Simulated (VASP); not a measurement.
# Li, free-energy difference between two settings: which settings are enough?

Li, Im-3m (no. 229), 6 atoms in the cell. PBE, thermodynamic integration between two settings; PAW potentials Li (PBE set). VASP 6.6.1.

Wanted: free-energy difference within 2 meV/atom.

Temperature (K): 230; Difference taken: PBE less RPBE.

The series start from Coupling points: 2; Time per coupling point (ps): 0.3. Each series keeps the choices made before it, and each single choice may use up half of a tolerance.

## Coupling points

| Coupling points | Free-energy difference (meV/atom) | Time (s) |
|---|---|---|
| 1 | -96.2 | 13 |
| 2 | -96.2 | 26 |
| 3 (reference) | -96.2 | 38 |

Chosen: 1, the loosest value from which every tighter one stays within half of the tolerance.

## Time per coupling point (ps)

| Time per coupling point (ps) | Free-energy difference (meV/atom) | Time (s) |
|---|---|---|
| 0.1 | -96.3 | 4.7 |
| 0.3 | -96.2 | 13 |
| 0.6 (reference) | -96.1 | 29 |

Chosen: 0.1.

A joint check of all choices isn't shown.

## The input

01/INCAR:
```
PREC = Normal
ENCUT = 240
EDIFF = 1e-05
LREAL = .FALSE.
ALGO = Fast
NELMIN = 4
NELM = 100
ISYM = 0
ISMEAR = 1
SIGMA = 0.2
LWAVE = .FALSE.
LCHARG = .FALSE.
IBRION = 0
ISIF = 2
TEBEG = 230
POTIM = 3.0
RANDOM_SEED = 419309 0 0
MDALGO = 2
SMASS = 0
VCAIMAGES = 0.5
NCORE_IN_IMAGE1 = 2
NSW = 33
GGA = PE
```

02/INCAR:
```
PREC = Normal
ENCUT = 240
EDIFF = 1e-05
LREAL = .FALSE.
ALGO = Fast
NELMIN = 4
NELM = 100
ISYM = 0
ISMEAR = 1
SIGMA = 0.2
LWAVE = .FALSE.
LCHARG = .FALSE.
IBRION = 0
ISIF = 2
TEBEG = 230
POTIM = 3.0
RANDOM_SEED = 419309 0 0
MDALGO = 2
SMASS = 0
VCAIMAGES = 0.5
NCORE_IN_IMAGE1 = 2
NSW = 33
GGA = RP
```

INCAR:
```
SYSTEM = Li
PREC = Normal ; ENCUT = 240
EDIFF = 1E-5 ; LREAL = .FALSE.
ALGO = Fast ; NELMIN = 4
NELM = 100 ; ISYM = 0
ISMEAR = 1 ; SIGMA = 0.2
LWAVE = .FALSE. ; LCHARG = .FALSE.
IBRION = 0 ; ISIF = 2
TEBEG = 230 ; POTIM = 3.0
RANDOM_SEED = 419309 0 0 ; MDALGO = 2
SMASS = 0 ; VCAIMAGES = 0.5
NCORE_IN_IMAGE1 = 2 ; NSW = 33
```

01/KPOINTS:
```
k-points
0
Gamma
  3 3 1
```

02/KPOINTS:
```
k-points
0
Gamma
  3 3 1
```

KPOINTS:
```
k-points
0
Gamma
  3 3 1
```

01/POSCAR:
```
Li
1.0
    3.5093000000      0.0000000000      0.0000000000
    0.0000000000      3.5093000000      0.0000000000
    0.0000000000      0.0000000000     10.5279000000
Li
6
Direct
    0.0000000000      0.0000000000      0.0000000000
    0.0000000000      0.0000000000      0.3333333333
    0.0000000000      0.0000000000      0.6666666667
    0.5000000000      0.5000000000      0.1666666667
    0.5000000000      0.5000000000      0.5000000000
    0.5000000000      0.5000000000      0.8333333333
```

02/POSCAR:
```
Li
1.0
    3.5093000000      0.0000000000      0.0000000000
    0.0000000000      3.5093000000      0.0000000000
    0.0000000000      0.0000000000     10.5279000000
Li
6
Direct
    0.0000000000      0.0000000000      0.0000000000
    0.0000000000      0.0000000000      0.3333333333
    0.0000000000      0.0000000000      0.6666666667
    0.5000000000      0.5000000000      0.1666666667
    0.5000000000      0.5000000000      0.5000000000
    0.5000000000      0.5000000000      0.8333333333
```

Commands:
```
cat potpaw_PBE.64/Li/POTCAR > POTCAR
mpirun -np 4 vasp_std > vasp.out
```

The chosen input took VASP 6.6.1 4.7 s on 4 cores (Intel Xeon 6975P-C (Granite Rapids)), a shared host.
